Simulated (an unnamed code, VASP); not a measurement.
**NaBi in two plane-wave programs**

Aim: how closely do two programs agree when they are given the same cell, functional and k mesh? The cell is taken from a series of runs on this material, whose earlier steps may have relaxed, scaled, displaced or heated it; both programs get it as it stands.

Program: the unnamed code. Level of theory: plane waves, with VASP 6.6.1 beside it; PBEsol, spin-orbit coupling. Results are calculated unless marked as measured.

### Step 1. The structure

Symmetry: P4/mmm, No. 123, tetragonal system. Conventional cell: a = 3.388 Å, b = 3.388 Å, c = 4.843 Å, α = 90.00°, β = 90.00°, γ = 90.00°. Na has 4 Na at 3.39 Å and 8 Bi at 3.41 Å nearest. Nearest to Bi lie 4 Bi at 3.39 Å and 8 Na at 3.41 Å. Farther neighbours are not listed.

### Step 2. VASP: relaxation of cell and atoms, PBEsol, spin-orbit coupling

The relaxed volume is the usual yardstick between codes: in a stiff, nearly cubic crystal its relative difference is about their pressure difference at one cell divided by the bulk modulus.

Lines of VASP's logs that name or quote its potential files are left out.

Input file INCAR:

```
SYSTEM = NaBi
PREC = Accurate
ENCUT = 500
EDIFF = 1E-07
NELM = 200
ISMEAR = 1
SIGMA = 0.2
LREAL = .FALSE.
ALGO = Normal
GGA = PS
LNONCOLLINEAR = .TRUE.
MAGMOM = 0 0 0 0 0 0
NBANDS = 34
GGA_COMPAT = .FALSE.
LASPH = .TRUE.
LSORBIT = .TRUE.
LORBIT = 11
LWAVE = .FALSE.
LCHARG = .FALSE.
ISIF = 3
IBRION = 2
NSW = 80
EDIFFG = -0.005
NELMIN = 4
KPAR = 2
```

Input file POSCAR:

```
NaBi
1.0
    3.3882630000      0.0000000000      0.0000000000
    0.0000000000      3.3882630000      0.0000000000
    0.0000000000      0.0000000000      4.8434890000
Na Bi
1 1
Direct
    0.4999998524      0.4999998524      0.5000000000
    0.9999998524      0.9999998524      0.0000000000
```

Input file KPOINTS:

```
Automatic mesh
0
Gamma
14 14 10
0 0 0
```

PAW data sets: Na_pv and Bi_d (PBE family, release 64).

Run with:

```
$ mpirun -np 2 vasp_ncl
```

Numbers of over 12 decimals in the logs are rounded to 6 here.

Log:

```text
[banner, memory and clock lines left out]
running    2 mpi-ranks, on    1 nodes
 distrk:  each k-point on    1 cores,    2 groups
 distr:  one band on    1 cores,    1 groups

 POSCAR found type information on POSCAR NaBi
 POSCAR found :  2 types and       2 ions
|                                                                             |
|               ----> ADVICE to this user running VASP <----                  |
|                                                                             |
|     You enforced a specific xc type in the INCAR file but a different       |
|     [... a line on the potential file left out ...]
|     I HOPE YOU KNOW WHAT YOU ARE DOING!                                     |
|                                                                             |

 LDA part: xc-table for (Slater+PW92), standard interpolation
 POSCAR, INCAR and KPOINTS ok, starting setup
 FFT: planning ... GRIDC
 FFT: planning ... GRID_SOFT
 FFT: planning ... GRID
 WAVECAR not read
 entering main loop
       N       E                     dE             d eps       ncg     rms          rms(c)
DAV:   1     0.240326830580E+03    0.24033E+03   -0.11085E+04 14698   0.151E+03
DAV:   2     0.168165577487E+02   -0.22351E+03   -0.21725E+03 14786   0.439E+02
DAV:   3    -0.627962056303E+01   -0.23096E+02   -0.22781E+02 17288   0.159E+02
DAV:   4    -0.719209210781E+01   -0.91247E+00   -0.91048E+00 17442   0.327E+01
DAV:   5    -0.723809304852E+01   -0.46001E-01   -0.45998E-01 22184   0.647E+00    0.114E+00
DAV:   6    -0.719778829552E+01    0.40305E-01   -0.21576E-02 18488   0.222E+00    0.651E-01
DAV:   7    -0.717906191190E+01    0.18726E-01   -0.22750E-02 20022   0.471E+00    0.467E-01
DAV:   8    -0.717891234105E+01    0.14957E-03   -0.48787E-03 17686   0.801E-01    0.118E-01
DAV:   9    -0.717883245253E+01    0.79889E-04   -0.69462E-04 18974   0.411E-01    0.230E-02
DAV:  10    -0.717881361399E+01    0.18839E-04   -0.82244E-05 20770   0.179E-01    0.102E-02
DAV:  11    -0.717881438017E+01   -0.76618E-06   -0.12929E-05 19972   0.367E-02    0.442E-03
DAV:  12    -0.717881445708E+01   -0.76916E-07   -0.31984E-07 17602   0.659E-03
   1 F= -.71788145E+01 E0= -.71792235E+01  d E =-.717881E+01  mag=    -0.0000    -0.0000     0.0000
[...]
2 F= -.71804171E+01 E0= -.71809224E+01  d E =-.160262E-02  mag=    -0.0000    -0.0000    -0.0000
[...]
3 F= -.71805881E+01 E0= -.71811361E+01  d E =-.177366E-02  mag=     0.0000     0.0000     0.0000
[...]
4 F= -.71807660E+01 E0= -.71813296E+01  d E =-.177902E-03  mag=     0.0000     0.0000    -0.0000
 trial-energy change:   -0.000178  1 .order   -0.000178   -0.000229   -0.000127
 step:   2.4380(harm=  2.4380)  dis= 0.00000  next Energy=    -7.180845 (dE=-0.257E-03)
 bond charge predicted
       N       E                     dE             d eps       ncg     rms          rms(c)
DAV:   1    -0.718354957022E+01   -0.27836E-02   -0.80613E-02 17994   0.352E+00    0.268E-01
DAV:   2    -0.718151698633E+01    0.20326E-02   -0.44485E-03 18090   0.109E+00    0.143E-01
DAV:   3    -0.718085037800E+01    0.66661E-03   -0.20503E-03 18840   0.619E-01    0.318E-02
DAV:   4    -0.718084675077E+01    0.36272E-05   -0.29094E-04 17330   0.224E-01    0.123E-02
DAV:   5    -0.718084519152E+01    0.15593E-05   -0.15459E-05 19030   0.510E-02    0.541E-03
DAV:   6    -0.718084524458E+01   -0.53064E-07   -0.21240E-06 18176   0.181E-02    0.283E-03
DAV:   7    -0.718084506248E+01    0.18210E-06   -0.36680E-07 18080   0.858E-03    0.501E-04
DAV:   8    -0.718084510897E+01   -0.46494E-07   -0.10842E-07 10644   0.409E-03
   5 F= -.71808451E+01 E0= -.71814267E+01  d E =-.256987E-03  mag=     0.0000     0.0000    -0.0000
 curvature:  -1.31 expect dE=-0.829E-06 dE for cont linesearch -0.881E-10
 trial: gam= 0.01640 g(F)=  0.310E-64 g(S)=  0.632E-06 ort = 0.123E-06 (trialstep = 0.136E+01)
 search vector abs. value=  0.697E-06
 reached required accuracy - stopping structural energy minimisation
```

From OUTCAR (step 2):

```text
ion  position               nearest neighbor table
   1  0.500  0.500  0.500-
   2  1.000  1.000  0.000-

  LATTYP: Found a simple tetragonal cell.
 ALAT       =     3.3882630000
 C/A-ratio  =     1.4294902727

 Subroutine GETGRP returns: Found 16 space group operations
 (whereof 16 operations were pure point group operations)

The static configuration has the point symmetry D_4h.

 Found    216 irreducible k-points:

   k-points           NKPTS =    216   k-points in BZ     NKDIM =    216   number of bands    NBANDS=     34

   dimension x,y,z NGX =    28 NGY =   28 NGZ =   36
   dimension x,y,z NGXF=    56 NGYF=   56 NGZF=   72

   ENCUT  =  500.0 eV  36.75 Ry    6.06 a.u.   6.18  6.18  8.83*2*pi/ulx,y,z

   NELECT =      22.0000    total number of electrons

 k-points in reciprocal lattice and weights: Automatic mesh
   0.00000000  0.00000000  0.00000000       0.001
   0.07142857  0.00000000  0.00000000       0.002
   0.14285714  0.00000000  0.00000000       0.002
   0.21428571  0.00000000  0.00000000       0.002
   0.28571429  0.00000000  0.00000000       0.002
   0.35714286  0.00000000  0.00000000       0.002
   0.42857143  0.00000000  0.00000000       0.002
   0.50000000  0.00000000  0.00000000       0.001
   0.07142857  0.07142857  0.00000000       0.002
[...]
0.50000000  0.42857143  0.50000000       0.002
   0.50000000  0.50000000  0.50000000       0.001

 average (electrostatic) potential at core
       1 -45.3714       2-105.4255

 E-fermi :   4.6220

 k-point     1 :       0.0000    0.0000    0.0000
  band No.  band energies     occupation
    ...
     16     -16.3209      1.00000
     17      -7.1934      1.00000
     18      -7.1934      1.00000
     19       2.5228      1.00000
     20       2.5228      1.00000
     21       5.1675     -0.00039
     22       5.1675     -0.00039
     23       6.7793     -0.00000
     24       6.7793     -0.00000
     25       8.2796     -0.00000
    ...

 k-point     2 :       0.0714    0.0000    0.0000
  band No.  band energies     occupation
    ...
     16     -16.3229      1.00000
     17      -7.1391      1.00000
     18      -7.1391      1.00000
     19       2.5706      1.00000
     20       2.5706      1.00000
     21       5.1853     -0.00025
     22       5.1853     -0.00025
     23       6.4284     -0.00000
     24       6.4284     -0.00000
     25       7.9518     -0.00000
    ...

 k-point     3 :       0.1429    0.0000    0.0000
  band No.  band energies     occupation
    ...
     16     -16.3278      1.00000
     17      -6.9789      1.00000
     18      -6.9789      1.00000
     19       2.6948      1.00000
     20       2.6948      1.00000
     21       4.8962     -0.03277
     22       4.8962     -0.03277
     23       5.7833     -0.00000
     24       5.7833     -0.00000
     25       7.8691     -0.00000
    ...

  Total        0.0035823      0.0035823      0.0007232      0.0000000      0.0000000     -0.0000000
  in kB        0.1022229      0.1022229      0.0206382      0.0000000      0.0000000     -0.0000000
  external PRESSURE =       0.0750280 kB  Pullay stress =       0.0000000 kB

  energy-cutoff  :      500.00
  volume of cell :       56.15
      direct lattice vectors                 reciprocal lattice vectors
     3.416858440  0.000000000  0.000000000     0.292666500  0.000000000 -0.000000000
     0.000000000  3.416858440  0.000000000     0.000000000  0.292666500  0.000000000
     0.000000000  0.000000000  4.809206206    -0.000000000  0.000000000  0.207934523

 POSITION                                       TOTAL-FORCE (eV/Angst)
 -----------------------------------------------------------------------------------
      1.70843      1.70843      2.40460         0.000000      0.000000      0.000000
      3.41686      3.41686      0.00000        -0.000000      0.000000      0.000000
 -----------------------------------------------------------------------------------
    total drift:                                0.000602      0.000602      0.000000

  FREE ENERGIE OF THE ION-ELECTRON SYSTEM (eV)
  ---------------------------------------------------
  free  energy   TOTEN  =        -7.1808451090 eV

  energy  without entropy=       -7.1825897850  energy(sigma->0) =       -7.18142667

 reached required accuracy - stopping structural energy minimisation

 Spin-Orbit-Coupling matrix elements
 Ion:    1  E_soc:     -0.0009907
 Ion:    2  E_soc:     -1.7043752

 total charge
# of ion       s       p       d       tot
------------------------------------------
    1        0.067   5.985   0.000   6.052
    2        1.497   1.431   9.898  12.826
--------------------------------------------------
tot          1.564   7.417   9.898  18.878

 magnetization (x)
# of ion       s       p       d       tot
------------------------------------------
    1        0.000   0.000   0.000   0.000
    2       -0.000   0.000   0.000  -0.000
--------------------------------------------------
tot         -0.000   0.000   0.000  -0.000

 magnetization (y)
# of ion       s       p       d       tot
------------------------------------------
    1       -0.000   0.000   0.000   0.000
    2       -0.000   0.000   0.000   0.000
--------------------------------------------------
tot         -0.000   0.000   0.000   0.000

 magnetization (z)
# of ion       s       p       d       tot
------------------------------------------
    1       -0.000  -0.000   0.000  -0.000
    2        0.000   0.000   0.000   0.000
--------------------------------------------------
tot          0.000  -0.000   0.000   0.000

[... 3 further parts left out ...]
```

CONTCAR:

```
NaBi
   1.00000000000000
     3.4168584402273714    0.0000000000000000    0.0000000000000000
     0.0000000000000000    3.4168584402273714    0.0000000000000000
     0.0000000000000000    0.0000000000000000    4.8092062057076648
  Na              Bi
     1     1
Direct
     0.4999998524000020    0.4999998524000020    0.5000000000000000
     0.9999998524000020    0.9999998524000020    0.0000000000000000
```

The run keeps the 16 symmetry operations of its start, so it cannot find a distortion of lower symmetry.

(Continued in part 2 of 2.)

[Lines on the potential files, build, host, timing and source positions are cut from VASP's logs without a mark.]

[Logs are printed without paths, hosts, clocks, repeated set-up lines and the standing remarks that a program may print on its own settings, such as how far it seeks lower states.]

[Hosts, paths, dates, database ids (printed as entryN), source tags and the programs' standing remarks are cut or masked in the printed files.]

[VASP runs that did not converge can be left out without a line of their own.]
